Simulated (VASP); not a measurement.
# BaLiF3 (BaLiF3 (Pm-3m)) (Pm-3m) in VASP: single point with r2SCAN

Aim: the single point of BaLiF3 (BaLiF3 (Pm-3m)) with r2SCAN.

All numbers are computed with VASP 6.6.1; they aren't measurements. Logs are shortened: lines on timing, memory, paths and dates and some standing lists are left out, and cuts for length are marked.

## (1) The cell of the first run

It takes space group Pm-3m (No. 221, cubic). The conventional cell has a = 3.959 Å, b = 3.959 Å, c = 3.959 Å, α = 90.00°, β = 90.00°, γ = 90.00°. Ba (site symmetry m-3m) has 12 F at 2.80 Å and 8 Li at 3.43 Å within 3.7 Å. Li (site symmetry m-3m) has 6 F at 1.98 Å within 2.6 Å. Within 2.6 Å of F (site symmetry 4/mmm) lie 2 Li at 1.98 Å.

## (2) Single point, r2SCAN

File POSCAR:

```
BaLiF3
1.0
    0.0000000000      3.9586104400      3.9586104400
    3.9586104400      0.0000000000      3.9586104400
    3.9586104400      3.9586104400      0.0000000000
Ba Li F
2 2 6
Direct
    0.0000000000      0.0000000000      0.0000000000
    0.5000000000      0.5000000000      0.5000000000
    0.2500000000      0.2500000000      0.2500000000
    0.7500000000      0.7500000000      0.7500000000
    0.0000000000      0.5000000000      0.5000000000
    0.5000000000      0.0000000000      0.0000000000
    0.0000000000      0.0000000000      0.5000000000
    0.5000000000      0.5000000000      0.0000000000
    0.0000000000      0.5000000000      0.0000000000
    0.5000000000      0.0000000000      0.5000000000
```

File INCAR.step1:

```
SYSTEM = BaLiF3
ALGO     = Normal         ! electronic algorithm
EDIFF    = 1E-4           ! SCF threshold, eV
ENCUT    = 520            ! plane-wave cutoff, eV
GGA      = PE             ! functional
ISMEAR   = -1             ! smearing method
ISYM     = 0            
LASPH    = .TRUE.         ! aspherical terms in the spheres
LCHARG   = .FALSE.        ! write CHGCAR
LREAL    = .FALSE.        ! projectors in reciprocal space
LWAVE    = .TRUE.         ! write WAVECAR
NBANDS   = 45             ! bands
NELM     = 100            ! most SCF steps
PREC     = Accurate       ! precision mode
SIGMA    = 0.01           ! smearing width, eV
```

File INCAR.step2:

```
SYSTEM = BaLiF3
ALGO     = Normal         ! electronic algorithm
EDIFF    = 1E-6           ! SCF threshold, eV
ENCUT    = 520            ! plane-wave cutoff, eV
ISIF     = 2              ! what is computed and relaxed
ISMEAR   = -1             ! smearing method
ISTART   = 1            
ISYM     = 0            
LASPH    = .TRUE.         ! aspherical terms in the spheres
LCHARG   = .TRUE.         ! write CHGCAR
LELF     = .TRUE.         ! ELF
LMIXTAU  = .TRUE.       
LREAL    = .FALSE.        ! projectors in reciprocal space
LVHAR    = .TRUE.       
LWAVE    = .FALSE.        ! write WAVECAR
METAGGA  = R2SCAN         ! meta-GGA
NBANDS   = 45             ! bands
NELM     = 100            ! most SCF steps
PREC     = Accurate       ! precision mode
SIGMA    = 0.01           ! smearing width, eV
```

File KPOINTS:

```
Automatic mesh
0
Gamma
  2 2 2
  0.25 0.25 0.25
```

Potentials or basis: VASP PAW PBE potentials, release 64 (Ba_sv, Li_sv, F).

Launch:

```
$ cat potpaw_PBE.64/Ba_sv/POTCAR potpaw_PBE.64/Li_sv/POTCAR potpaw_PBE.64/F/POTCAR > POTCAR
$ cp INCAR.step1 INCAR
$ mpirun -np 1 vasp_std > vasp.out
$ cp INCAR.step2 INCAR
$ mpirun -np 1 vasp_std > vasp.out
```

OUTCAR:

```text
SYSTEM = BaLiF3
   EDIFF = 1E-6
   ENCUT = 520
   ISIF = 2
   ISMEAR = -1
   ISTART = 1
   ISYM = 0
   LASPH = .TRUE.
   LREAL = .FALSE.
   METAGGA = R2SCAN
   NELM = 100
   PREC = Accurate

 ion  position               nearest neighbor table
   1  0.000  0.000  0.000-   6 2.80   7 2.80   9 2.80   5 2.80   7 2.80  10 2.80   5 2.80   8 2.80
                             9 2.80   6 2.80   8 2.80  10 2.80   3 3.43   4 3.43   4 3.43   3 3.43
   2  0.500  0.500  0.500-   5 2.80   8 2.80  10 2.80   6 2.80   8 2.80   9 2.80   6 2.80   7 2.80
                            10 2.80   5 2.80   7 2.80   9 2.80   4 3.43   3 3.43   3 3.43   4 3.43
   3  0.250  0.250  0.250-   5 1.98   6 1.98   7 1.98   8 1.98   9 1.98  10 1.98   1 3.43   1 3.43
                             1 3.43   2 3.43   1 3.43   2 3.43   2 3.43   2 3.43
   4  0.750  0.750  0.750-   5 1.98   6 1.98   7 1.98   8 1.98   9 1.98  10 1.98   2 3.43   2 3.43
                             1 3.43   2 3.43   2 3.43   1 3.43   1 3.43   1 3.43
   5  0.000  0.500  0.500-   3 1.98   4 1.98   2 2.80   1 2.80   1 2.80   2 2.80
   6  0.500  0.000  0.000-   3 1.98   4 1.98   1 2.80   2 2.80   2 2.80   1 2.80
   7  0.000  0.000  0.500-   3 1.98   4 1.98   1 2.80   1 2.80   2 2.80   2 2.80
   8  0.500  0.500  0.000-   3 1.98   4 1.98   2 2.80   2 2.80   1 2.80   1 2.80
   9  0.000  0.500  0.000-   3 1.98   4 1.98   1 2.80   2 2.80   1 2.80   2 2.80
  10  0.500  0.000  0.500-   3 1.98   4 1.98   2 2.80   1 2.80   2 2.80   1 2.80

IMPORTANT INFORMATION: All symmetrisations will be switched off!
NOSYMM: (Re-)initialisation of all symmetry stuff for point group C_1.

----------------------------------------------------------------------------------------

                                     Primitive cell

  volume of cell :     124.0676

  direct lattice vectors                    reciprocal lattice vectors
     0.000000000  3.958610440  3.958610440    -0.126306947  0.126306947  0.126306947
     3.958610440  0.000000000  3.958610440     0.126306947 -0.126306947  0.126306947
     3.958610440  3.958610440  0.000000000     0.126306947  0.126306947 -0.126306947

  length of vectors
     5.598320572  5.598320572  5.598320572     0.218770050  0.218770050  0.218770050

  position of ions in fractional coordinates (direct lattice)
     0.000000000  0.000000000  0.000000000
     0.500000000  0.500000000  0.500000000
     0.250000000  0.250000000  0.250000000
     0.750000000  0.750000000  0.750000000
     0.000000000  0.500000000  0.500000000
     0.500000000  0.000000000  0.000000000
     0.000000000  0.000000000  0.500000000
     0.500000000  0.500000000  0.000000000
     0.000000000  0.500000000  0.000000000
     0.500000000  0.000000000  0.500000000

  ion indices of the primitive-cell ions
   primitive index   ion index
                 1           1
                 2           2
                 3           3
                 4           4
                 5           5
                 6           6
                 7           7
                 8           8
                 9           9
                10          10

----------------------------------------------------------------------------------------

 KPOINTS: Automatic mesh

Automatic generation of k-mesh.
 Grid dimensions read from file:
 generate k-points for:    2    2    2

 Generating k-lattice:

  Cartesian coordinates                     Fractional coordinates (reciprocal lattice)
    -0.063153474  0.063153474  0.063153474     0.500000000  0.000000000  0.000000000
     0.063153474 -0.063153474  0.063153474     0.000000000  0.500000000  0.000000000
     0.063153474  0.063153474 -0.063153474     0.000000000  0.000000000  0.500000000

  Length of vectors
     0.109385025  0.109385025  0.109385025

  Shift w.r.t. Gamma in fractional coordinates (k-lattice)
     0.250000000  0.250000000  0.250000000

 Subroutine IBZKPT returns following result:
 ===========================================

 Found     32 irreducible k-points:

 Following reciprocal coordinates:
            Coordinates               Weight
  0.125000  0.125000  0.125000      2.000000
  0.125000  0.000000  0.000000      2.000000
  0.000000  0.000000 -0.125000      2.000000
  0.000000  0.125000  0.000000      2.000000
 -0.375000  0.125000  0.125000      2.000000
  0.125000 -0.375000  0.125000      2.000000
[... 16 lines left out ...]
  0.500000  0.500000 -0.125000      2.000000
  0.000000  0.500000  0.375000      2.000000
 [... further k-points ...]
   k-points           NKPTS =     32   k-points in BZ     NKDIM =     32   number of bands    NBANDS=     45
   number of dos      NEDOS =    301   number of ions     NIONS =     10
   total plane-waves  NPLWV =  74088
   dimension x,y,z NGX =    42 NGY =   42 NGZ =   42
   dimension x,y,z NGXF=    84 NGYF=   84 NGZF=   84
   ions per type =               2   2   6
   NGX,Y,Z   is equivalent  to a cutoff of  12.47, 12.47, 12.47 a.u.
   NGXF,Y,Z  is equivalent  to a cutoff of  24.94, 24.94, 24.94 a.u.
 SYSTEM =  BaLiF3
   PREC   = accura    normal or accurate (medium, high low for compatibility)
   ISTART =      1    job   : 0-new  1-cont  2-samecut
   ICHARG =      0    charge: 1-file 2-atom 10-const
   ISPIN  =      1    spin polarized calculation?
   LNONCOLLINEAR =      F non collinear calculations
   LSORBIT =      F    spin-orbit coupling
   LASPH  =      T    aspherical Exc in radial PAW
   ENCUT  =  520.0 eV  38.22 Ry    6.18 a.u.  10.41 10.41 10.41*2*pi/ulx,y,z
   NELM   =    100;   NELMIN=  2; NELMDL=  0     # of ELM steps
   EDIFF  = 0.1E-05   stopping-criterion for ELM
   LREAL  =      F    real-space projection
   EDIFFG = 0.1E-04   stopping-criterion for IOM
   NSW    =      0    number of steps for IOM
   IBRION =     -1    ionic relax: 0-MD 1-quasi-New 2-CG
   NFREE  =      0    steps in history (QN), initial steepest desc. (CG)
   ISIF   =      2    stress and relaxation
   ISYM   =      0    0-nonsym 1-usesym 2-fastsym
   POTIM  = 0.5000    time-step for ionic-motion
   TEBEG  =    0.0;   TEEND  =   0.0 temperature during run
   PSTRESS=    0.0 pullay stress
   NELECT =      68.0000    total number of electrons
   NUPDOWN=      -1.0000    fix difference up-down
   EMIN   =  10.00;   EMAX   =-10.00  energy-range for DOS
   EFERMI =   0.00;   METHOD = LEGACY
   ISMEAR =    -1;   SIGMA  =   0.01  broadening in eV -4-tet -1-fermi 0-gaus
   EFERMI_NEDOS =   21; number of points for ismear=-14 and -15
   IALGO  =     38    algorithm
   IMIX   =      4    mixing-type and parameters
     AMIX     =   0.40;   BMIX     =  1.00
     AMIX_MAG =   1.60;   BMIX_MAG =  1.00
  volume/ion in A,a.u.               =      12.41        83.72
  Fermi-wavevector in a.u.,A,eV,Ry     =   1.339754  2.531768 24.421649  1.794941
  Thomas-Fermi vector in A             =   2.468121
   LORBIT       =      0    0 simple, 1 ext, 2 COOP (PROOUT), +10 PAW based schemes
   METAGGA = R2SCAN    functional components
   LHFCALC =     F    Hartree Fock is set to
   AEXX    =    0.0000 exact exchange contribution
   IVDW    =     0    specifies the selected vdW correction
   LEPSILON=     F    determine dielectric tensor
   LRPA    =     F    only Hartree local field effects (RPA)
 non-spin polarized calculation
  energy-cutoff  :      520.00
  volume of cell :      124.07
 maximum number of plane-waves:      3353
 NGX is ok and might be reduce to    42
   NGX = 21   NGY = 21   NGZ = 21

 number of electron      68.0000090 magnetization

 Free energy of the ion-electron system (eV)
  ---------------------------------------------------
  ext. energy  EPLUGINS =         0.00000000
  ---------------------------------------------------
  free energy    TOTEN  =      -114.06720811 eV

  energy without entropy =     -114.06720811  energy(sigma->0) =     -114.06720811

 E-fermi :  -0.6548     XC(G=0): -10.8072

 val. band max:       -0.9091204123   @ k =   0.0000   0.1250   0.0000
 cond. band min:       6.6535478824   @ k =   0.0000   0.1250   0.0000
 fundamental gap:      7.5626682947
 Fermi energy:        -0.6548029317

 k-point     1 :       0.1250    0.1250    0.1250
  band No.  band energies     occupation
      1     -42.8418      2.00000
      2     -42.8372      2.00000
      3     -24.9794      2.00000
      4     -24.5793      2.00000
      5     -21.6404      2.00000
      6     -21.6169      2.00000
[... 37 lines left out ...]
     44      11.6743      0.00000
     45      11.6743      0.00000

 k-point     2 :       0.1250    0.0000    0.0000
  band No.  band energies     occupation
      1     -42.8418      2.00000
      2     -42.8372      2.00000
      3     -24.9794      2.00000
      4     -24.5793      2.00000
      5     -21.6404      2.00000
      6     -21.6169      2.00000
[... 37 lines left out ...]
     44      11.6743      0.00000
     45      11.6743      0.00000

 k-point     3 :       0.0000    0.0000   -0.1250
  band No.  band energies     occupation
      1     -42.8418      2.00000
      2     -42.8372      2.00000
      3     -24.9794      2.00000
      4     -24.5793      2.00000
      5     -21.6404      2.00000
      6     -21.6169      2.00000
[... 37 lines left out ...]
     44      11.6743      0.00000
     45      11.6743      0.00000

 k-point     4 :       0.0000    0.1250    0.0000
  band No.  band energies     occupation
      1     -42.8418      2.00000
      2     -42.8372      2.00000
      3     -24.9794      2.00000
      4     -24.5793      2.00000
      5     -21.6404      2.00000
      6     -21.6169      2.00000
[... 901 lines left out ...]
     44      11.8434      0.00000
     45      12.5763      0.00000

 k-point    23 :       0.5000    0.5000   -0.1250
  band No.  band energies     occupation
      1     -42.8402      2.00000
      2     -42.8387      2.00000
      3     -24.7837      2.00000
      4     -24.6488      2.00000
      5     -21.8365      2.00000
      6     -21.6745      2.00000
[... 37 lines left out ...]
     44      11.8434      0.00000
     45      12.5763      0.00000

 k-point    24 :       0.0000    0.5000    0.3750
  band No.  band energies     occupation
      1     -42.8402      2.00000
      2     -42.8387      2.00000
      3     -24.7837      2.00000
      4     -24.6488      2.00000
      5     -21.8365      2.00000
      6     -21.6745      2.00000
[... 37 lines left out ...]
     44      11.8434      0.00000
     45      12.5762      0.00000

 [... further k-points ...]
[... 5 lines left out ...]
  --------------------------------------------------------------------------------------
  -------------------------------------------------------------------------------------
  Total        1.8444084      1.8444084      1.8444095     -0.0023678     -0.0023676     -0.0023679
  in kB       23.8182248     23.8182246     23.8182387     -0.0305767     -0.0305752     -0.0305783
  external PRESSURE =      23.8182294 kB  Pullay stress =       0.0000000 kB

 VOLUME and BASIS-vectors are now :
 -----------------------------------------------------------------------------
  energy-cutoff  :      520.00
  volume of cell :      124.07
      direct lattice vectors                 reciprocal lattice vectors
     0.000000000  3.958610440  3.958610440    -0.126306947  0.126306947  0.126306947
     3.958610440  0.000000000  3.958610440     0.126306947 -0.126306947  0.126306947
     3.958610440  3.958610440  0.000000000     0.126306947  0.126306947 -0.126306947

 POSITION                                       TOTAL-FORCE (eV/Angst)
 -----------------------------------------------------------------------------------
      0.00000      0.00000      0.00000         0.000000      0.000000      0.000000
      3.95861      3.95861      3.95861        -0.000000     -0.000000     -0.000000
      1.97931      1.97931      1.97931        -0.000000      0.000000      0.000000
      5.93792      5.93792      5.93792         0.000000     -0.000000     -0.000000
      3.95861      1.97931      1.97931        -0.000000     -0.000000     -0.000000
      0.00000      1.97931      1.97931        -0.000000      0.000000      0.000000
      1.97931      1.97931      0.00000         0.000000     -0.000000      0.000000
      1.97931      1.97931      3.95861        -0.000000      0.000000     -0.000000
      1.97931      0.00000      1.97931         0.000000      0.000000     -0.000000
      1.97931      3.95861      1.97931        -0.000000      0.000000      0.000000
 -----------------------------------------------------------------------------------
    total drift:                                0.000000      0.000000      0.000000

  FREE ENERGIE OF THE ION-ELECTRON SYSTEM (eV)
  ---------------------------------------------------
  free  energy   TOTEN  =      -114.0672081098 eV

  energy  without entropy=     -114.0672081098  energy(sigma->0) =     -114.06720811
```

It took 11 min on 1 thread of Intel Xeon Platinum 8488C (Sapphire Rapids), shared host; peak memory 0.35 GiB.

Results:

```
Free energy            : -114.0672 eV
Band gap on the k mesh : 7.56 eV
```

Levels at points of the mesh, in eV from the valence-band top:
```csv
k point,band 30,band 31,band 32,band 33,band 34,band 35,band 36,band 37,band 38,band 39
"(0.12, 0.12, 0.12)",-0.18,-0.17,-0.14,0.00,0.00,7.56,7.56,9.15,9.15,9.15
```

Caveat: the k points lie up to 0.69 Å⁻¹ apart; the cutoff is under 1.25 times the usual one of these potentials, so pressure, stress and relaxed cells hold a basis-set (Pulay) error; the PAW data sets were made with another functional, which shifts forces and pressure a little; spin-orbit coupling is left out, which moves the levels of the heavy elements.
